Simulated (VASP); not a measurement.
# ZnCo3C (Pm-3m) in VASP: notebook, part 2 of 2

VASP 6.6.1. Earlier steps stand in the parts before.

## 3. Density of states, PBE+D3(BJ)+U, collinear spin, ferromagnetic start

run.py reads:

```python
from ase.calculators.vasp import Vasp
from ase.dft.dos import DOS
from ase.io import read

atoms = read('ZnCo3C.xyz')
atoms.set_initial_magnetic_moments([0.0, 2.0, 2.0, 2.0, 0.0])
calc = Vasp(
    directory='calc',
    xc='pbe',
    pp='PBE',
    setups='recommended',
    prec='Accurate',
    encut=520,
    ediff=1e-06,
    ismear=0,
    sigma=0.1,
    lreal=False,
    lasph=True,
    nelm=120,
    algo='Fast',
    isif=2,
    lwave=False,
    lcharg=False,
    ispin=2,
    lorbit=10,
    lmaxmix=4,
    ldautype=2,
    ldauprint=1,
    ivdw=12,
    ldau_luj={'Co': {'L': 2, 'U': 4.5, 'J': 1.0}},
    kpts=[7, 7, 7],
    gamma=True,
    nbands=34,
)
atoms.calc = calc

print('energy (eV):', atoms.get_potential_energy())
print('free energy (eV):', atoms.get_potential_energy(force_consistent=True))
print('forces (eV/A):')
print(atoms.get_forces())
print('stress (eV/A^3, Voigt):', atoms.get_stress())
print('Fermi level (eV):', calc.get_fermi_level())
print('moment (muB):', atoms.get_magnetic_moment())
print('site moments (muB):', atoms.get_magnetic_moments())
dos = DOS(calc, width=0.05, window=(-10, 10), npts=301)
print('E - E_F (eV), DOS (1/eV)')
for e, g in zip(dos.get_energies(), dos.get_dos()):
    print(f'{e:8.3f} {g:10.4f}')
```

ZnCo3C.xyz reads:

```xyz
5
Lattice="3.7269543600 0.0000000000 0.0000000000 0.0000000000 3.7269543600 0.0000000000 0.0000000000 0.0000000000 3.7269543600" Properties=species:S:1:pos:R:3 pbc="T T T"
Zn     0.0000000000      0.0000000000      0.0000000000
Co     1.8634771800      0.0000000000      1.8634771800
Co     1.8634771800      1.8634771800      0.0000000000
Co     0.0000000000      1.8634771800      1.8634771800
C      1.8634771800      1.8634771800      1.8634771800
```

Potentials or basis: VASP PAW PBE potentials, release 64 (Zn, Co, C).

Launch:

```
$ python run.py
```

It took 49 s on 1 thread of AMD EPYC 9R45 (Zen 5), shared host; peak memory 0.19 GiB.

The run converged. Its results:

- Free energy: -24.9584 eV
- Pressure: 5.6 GPa
- Band gap on the k mesh: none (metal or under the smearing width)
- Net moment: 5.00 μB per cell
- Site moments: Zn -0.10; Co +1.73; C +0.07 μB
- Valence electrons inside the program's atomic spheres: Zn 10.84; Co 8.52; C 2.50
- Dispersion energy per atom: -0.377 eV

Levels at points of the mesh, in eV from the Fermi level:
Spin up:
```
           k point  band 21  band 22  band 23  band 24  band 25  band 26  band 27  band 28
(0.00, 0.00, 0.00)    -3.16    -3.16    -3.16    -2.57     2.13     4.28     4.28     4.28
```
Spin down:
| k point | band 15 | band 16 | band 17 | band 18 | band 19 | band 20 | band 21 | band 22 | band 23 | band 24 |
| --- | --- | --- | --- | --- | --- | --- | --- | --- | --- | --- |
| (0.00, 0.00, 0.00) | -2.60 | -2.06 | -2.06 | -1.26 | 0.50 | 0.50 | 0.50 | 0.80 | 0.80 | 0.80 |

States per cell in windows of 1 eV (zero at the Fermi level; states under -8 eV left out):
```csv
from (eV),up,down,Zn1_d_down,Co2_d_up,Co3_d_up,Co4_d_up,Co2_d_down,Co3_d_down
-8.0,5.72,5.79,4.48,0.21,0.21,0.21,0.10,0.10
-7.0,1.86,0.82,0.12,0.34,0.34,0.34,0.08,0.08
-6.0,2.33,1.19,0.03,0.59,0.59,0.59,0.16,0.16
-5.0,3.91,1.29,0.04,1.08,1.08,1.08,0.18,0.18
-4.0,5.07,1.60,0.06,1.53,1.53,1.53,0.34,0.34
-3.0,1.19,3.30,0.02,0.33,0.33,0.33,0.90,0.90
-2.0,1.36,3.00,0.04,0.25,0.25,0.25,0.83,0.83
-1.0,0.57,0.82,0.01,0.08,0.08,0.08,0.23,0.23
0.0,0.51,3.43,0.02,0.07,0.07,0.07,1.06,1.06
1.0,0.51,1.45,0.01,0.06,0.06,0.06,0.38,0.38
2.0,0.57,0.92,0.01,0.06,0.06,0.06,0.18,0.18
3.0,1.00,0.97,0.01,0.11,0.11,0.11,0.15,0.15
4.0,0.77,1.16,0.01,0.06,0.06,0.06,0.14,0.14
5.0,0.64,0.52,0.01,0.06,0.06,0.06,0.06,0.06
6.0,0.28,0.63,0.02,0.02,0.02,0.02,0.07,0.07
7.0,0.71,0.49,0.03,0.03,0.03,0.03,0.03,0.03
```

Eigenvalues of the final occupation matrices:
```tsv
site	spin	trace	eigenvalues
site 2 d	1	4.58	0.83 0.93 0.94 0.94 0.94
site 2 d	2	2.88	0.27 0.46 0.46 0.81 0.88
site 3 d	1	4.58	0.83 0.93 0.94 0.94 0.94
site 3 d	2	2.88	0.27 0.46 0.46 0.81 0.88
site 4 d	1	4.58	0.83 0.93 0.94 0.94 0.94
site 4 d	2	2.88	0.27 0.46 0.46 0.81 0.88
```

Caveat: pairwise dispersion overbinds metals, which lowers pressure and volume; the U is typed as a test and isn't derived for this compound. The state reached can hang on the start; a lower one may exist.

## 4. Single point, SCAN+D3(BJ)+U, collinear spin, ferromagnetic start

INCAR reads:

```
SYSTEM = ZnCo3C
PREC     = Accurate       ! precision mode
ENCUT    = 450            ! plane-wave cutoff, eV
EDIFF    = 1E-7           ! SCF threshold, eV
ISMEAR   = 0              ! smearing method
SIGMA    = 0.1            ! smearing width, eV
LREAL    = .FALSE.        ! projectors in reciprocal space
LASPH    = .TRUE.         ! aspherical terms in the spheres
NELM     = 100            ! most SCF steps
ALGO     = Normal         ! electronic algorithm
ISIF     = 2              ! what is computed and relaxed
LWAVE    = .FALSE.        ! write WAVECAR
LCHARG   = .FALSE.        ! write CHGCAR
ISPIN    = 2              ! spin polarisation
MAGMOM   = 0 2 2 2 0      ! initial moments
LORBIT   = 11             ! projections on sites
LMAXMIX  = 4              ! l up to which the mixer works
LDAU     = .TRUE.         ! DFT+U
LDAUTYPE = 2            
LDAUL    = -1 2 -1        ! shell
LDAUU    = 0 6.2 0        ! U, eV
LDAUJ    = 0 0 0        
LDAUPRINT= 1            
METAGGA  = SCAN           ! meta-GGA
LMIXTAU  = .TRUE.       
IVDW     = 12             ! dispersion correction
NBANDS   = 46             ! bands
```

ZnCo3C.cif reads:

```cif
data_ZnCo3C
_cell_length_a 3.72695436
_cell_length_b 3.72695436
_cell_length_c 3.72695436
_cell_angle_alpha 90.00000000
_cell_angle_beta 90.00000000
_cell_angle_gamma 90.00000000
_space_group_name_H-M_alt 'Pm-3m'
_space_group_name_Hall '-P 4 2 3'
_space_group_IT_number 221
loop_
_space_group_symop_operation_xyz
'x,y,z'
'-x,-y,-z'
'-y,x,z'
'y,-x,-z'
'-x,-y,z'
'x,y,-z'
'y,-x,z'
'-y,x,-z'
'x,-y,-z'
'-x,y,z'
'-y,-x,-z'
'y,x,z'
'-x,y,-z'
'x,-y,z'
'y,x,-z'
'-y,-x,z'
'z,x,y'
'-z,-x,-y'
'z,-y,x'
'-z,y,-x'
'z,-x,-y'
'-z,x,y'
'z,y,-x'
'-z,-y,x'
'-z,x,-y'
'z,-x,y'
'-z,-y,-x'
'z,y,x'
'-z,-x,y'
'z,x,-y'
'-z,y,x'
'z,-y,-x'
'y,z,x'
'-y,-z,-x'
'x,z,-y'
'-x,-z,y'
'-y,z,-x'
'y,-z,x'
'-x,z,y'
'x,-z,-y'
'-y,-z,x'
'y,z,-x'
'-x,-z,-y'
'x,z,y'
'y,-z,-x'
'-y,z,x'
'x,-z,y'
'-x,z,-y'
loop_
_atom_site_label
_atom_site_type_symbol
_atom_site_symmetry_multiplicity
_atom_site_Wyckoff_symbol
_atom_site_fract_x
_atom_site_fract_y
_atom_site_fract_z
_atom_site_occupancy
Zn1 Zn 1 a 0.0000000000 0.0000000000 0.0000000000 1
Co1 Co 3 c 0.5000000000 0.0000000000 0.5000000000 1
C1 C 1 b 0.5000000000 0.5000000000 0.5000000000 1
```

KPOINTS reads:

```
Automatic mesh
0
G
  5 5 5
  0 0 0
```

POSCAR reads:

```
Zn Co C 
 1.0000000000000000
     3.7269543600000001    0.0000000000000000    0.0000000000000000
     0.0000000000000000    3.7269543600000001    0.0000000000000000
     0.0000000000000000    0.0000000000000000    3.7269543600000001
 Zn  Co  C  
   1   3   1
Cartesian
  0.0000000000000000  0.0000000000000000  0.0000000000000000
  1.8634771799999998  0.0000000000000000  1.8634771799999998
  0.0000000000000000  1.8634771799999998  1.8634771799999998
  1.8634771799999998  1.8634771799999998  0.0000000000000000
  1.8634771799999998  1.8634771799999998  1.8634771799999998
```

Launch:

```
$ ase convert -i cif -o vasp ZnCo3C.cif POSCAR
$ cat potpaw_PBE.64/Zn/POTCAR potpaw_PBE.64/Co/POTCAR potpaw_PBE.64/C/POTCAR > POTCAR
$ mpirun -np 1 vasp_std > vasp.out
```

Wall time 2.6 min (1 thread of AMD EPYC 9R45 (Zen 5), shared host); peak memory 0.19 GiB.

The run converged, but some of its settings lie outside the range that counts as converged (typed here: k = 5 × 5 × 5; ENCUT = 450; NBANDS = 46), so its numbers aren't taken as properties of the crystal.

What came out:

```
Free energy                                           : -64.1046 eV
Band gap on the k mesh                                : none (metal or under the smearing width)
Net moment                                            : 6.36 μB per cell
Site moments                                          : Zn -0.12; Co +2.24; C +0.12 μB
Valence electrons inside the program's atomic spheres : Zn 10.92; Co 8.54; C 2.53
Dispersion energy per atom                            : -0.118 eV
```

Caveat: the cutoff is under 1.25 times the usual one of these potentials, so pressure, stress and relaxed cells hold a basis-set (Pulay) error; the PAW data sets were made with another functional, which shifts forces and pressure a little; pairwise dispersion overbinds metals, which lowers pressure and volume; the U is typed as a test and isn't derived for this compound.

## 5. Relaxation of cell and atoms, LDA+U, collinear spin, ferromagnetic start

run.py reads:

```python
from ase.calculators.vasp import Vasp
from ase.filters import FrechetCellFilter
from ase.io import read
from ase.optimize import FIRE

atoms = read('ZnCo3C.cif', primitive_cell=True, subtrans_included=False)
atoms.set_initial_magnetic_moments([0.0, 2.0, 2.0, 2.0, 0.0])
calc = Vasp(
    directory='calc',
    xc='lda',
    pp='LDA',
    setups='minimal',
    prec='Accurate',
    encut=580,
    ediff=1e-07,
    ismear=-1,
    sigma=0.1,
    lreal=False,
    lasph=True,
    nelm=120,
    algo='Normal',
    isif=2,
    lwave=False,
    lcharg=False,
    ispin=2,
    lorbit=11,
    lmaxmix=4,
    ldautype=1,
    ldauprint=1,
    ldau_luj={'Co': {'L': 2, 'U': 5.3, 'J': 0.9}},
    kpts=[7, 7, 7],
    gamma=True,
)
atoms.calc = calc
opt = FIRE(FrechetCellFilter(atoms), trajectory='relax.traj')
converged = opt.run(fmax=0.02, steps=40)
print('converged:', converged)

print('energy (eV):', atoms.get_potential_energy())
print('free energy (eV):', atoms.get_potential_energy(force_consistent=True))
print('forces (eV/A):')
print(atoms.get_forces())
print('stress (eV/A^3, Voigt):', atoms.get_stress())
print('Fermi level (eV):', calc.get_fermi_level())
print('moment (muB):', atoms.get_magnetic_moment())
print('site moments (muB):', atoms.get_magnetic_moments())
print('cell (A, degrees):', atoms.cell.cellpar())
print('volume (A^3):', atoms.get_volume())
print('scaled positions:')
print(atoms.get_scaled_positions())
```

ZnCo3C.cif is that of step 4.

Potentials or basis: VASP PAW LDA potentials, release 64 (Zn, Co, C).

Launch:

```
$ python run.py
```

It took 12 min on 1 thread of AMD EPYC 9R45 (Zen 5), shared host; peak memory 0.17 GiB.

Results (log left out):

| Property | Result |
| --- | --- |
| Free energy | -26.4680 eV |
| Relaxed volume | 10.15 Å³/atom |
| Relaxed cell | a = 3.702 Å, b = 3.702 Å, c = 3.702 Å, α = 90.00°, β = 90.00°, γ = 90.00° |
| Space group after relaxing (to 0.05 Å) | Pm-3m (No. 221) |
| Energy gained by relaxing | 1.8 meV/atom |
| Ionic steps | 14 |
| Pressure after relaxing | 0.3 GPa |
| Band gap on the k mesh | none (metal or under the smearing width) |
| Net moment | 5.03 μB per cell |
| Site moments | Zn -0.08; Co +1.71; C +0.09 μB |
| Valence electrons inside the program's atomic spheres | Zn 10.88; Co 8.61; C 2.50 |

Step by step:
| step | energy change (eV) | largest force (eV/Å) | pressure (GPa) | volume (Å³) |
| --- | --- | --- | --- | --- |
| 1 | 0.0000 | 0.0000 | -3.30 | 51.77 |
| 2 | -0.0013 | 0.0000 | -3.08 | 51.70 |
| 3 | -0.0035 | 0.0000 | -2.65 | 51.57 |
| 4 | -0.0060 | 0.0000 | -2.04 | 51.39 |
| 5 | -0.0080 | 0.0000 | -1.26 | 51.17 |
| 6 | -0.0090 | 0.0000 | -0.36 | 50.93 |
| 7 | -0.0085 | 0.0000 | 0.58 | 50.68 |
| 8 | -0.0085 | 0.0000 | 0.57 | 50.68 |
| 9 | -0.0086 | 0.0000 | 0.55 | 50.69 |
| 10 | -0.0086 | 0.0000 | 0.52 | 50.70 |
| 11 | -0.0086 | 0.0000 | 0.48 | 50.71 |
| 12 | -0.0087 | 0.0000 | 0.43 | 50.72 |
| 13 | -0.0087 | 0.0000 | 0.37 | 50.74 |
| 14 | -0.0088 | 0.0000 | 0.30 | 50.75 |

Final structure:
```
Zn Co C
1.0
     3.70246    0.00000    0.00000
     0.00000    3.70246    0.00000
     0.00000    0.00000    3.70246
Zn Co C
1 3 1
Direct
  0.00000 0.00000 0.00000
  0.50000 0.00000 0.50000
  0.00000 0.50000 0.50000
  0.50000 0.50000 0.00000
  0.50000 0.50000 0.50000
```

Levels at points of the mesh, in eV from the Fermi level:
Spin up:
```tsv
k point	band 21	band 22	band 23	band 24	band 25	band 26	band 27	band 28
(0.00, 0.00, 0.00)	-3.40	-3.17	-3.17	-2.61	2.36	4.27	4.27	4.27
```
Spin down:
```
           k point  band 17  band 18  band 19  band 20  band 21  band 22
(0.00, 0.00, 0.00)    -2.48    -1.69     0.74     0.74     0.74     0.82
```

Eigenvalues of the final occupation matrices:
```csv
site,spin,trace,eigenvalues
site 2 d,1,4.61,0.83 0.93 0.94 0.95 0.95
site 2 d,2,2.92,0.24 0.47 0.47 0.83 0.90
site 3 d,1,4.61,0.83 0.93 0.94 0.95 0.95
site 3 d,2,2.92,0.24 0.47 0.47 0.83 0.90
site 4 d,1,4.61,0.83 0.93 0.94 0.95 0.95
site 4 d,2,2.92,0.24 0.47 0.47 0.83 0.90
```

Caveat: the U is typed as a test and isn't derived for this compound.

## 6. Overview

```tsv
task	level	potentials or basis	U	cell	cutoff (eV)	smearing	LDAUTYPE	hund's J	optimiser	gap on the mesh (eV)	pressure (GPa)	moment (μB)
band structure	PBEsol+D4	VASP PAW PBE potentials, release 64 (Zn_sv_GW, Co_sv_GW, C_GW)	-	as given	600	gaussian 0.05 eV	-	-	-	-	-	1.08
density of states	PBE+D3(BJ)+U	VASP PAW PBE potentials, release 64 (Zn, Co, C)	Co d U = 4.5 eV, J = 1.0 eV	as given	520	gaussian 0.1 eV	2	1	-	none	5.6	5.00
relaxation of cell and atoms	LDA+U	VASP PAW LDA potentials, release 64 (Zn, Co, C)	Co d U = 5.3 eV, J = 0.9 eV	relaxed	580	fermi-dirac 0.1 eV	1	0.9	FIRE	none	0.3	5.03
```

Alike in all rows: spin collinear, ferromagnetic start; k mesh 7 × 7 × 7.

Caveats: pairwise dispersion overbinds metals, which lowers pressure and volume (some runs); the U is typed as a test and isn't derived for this compound (some runs); the PAW data sets were made with another functional, which shifts forces and pressure a little (some runs).

Total energies depend on the potentials used, so only differences within one code and one set of settings carry meaning.
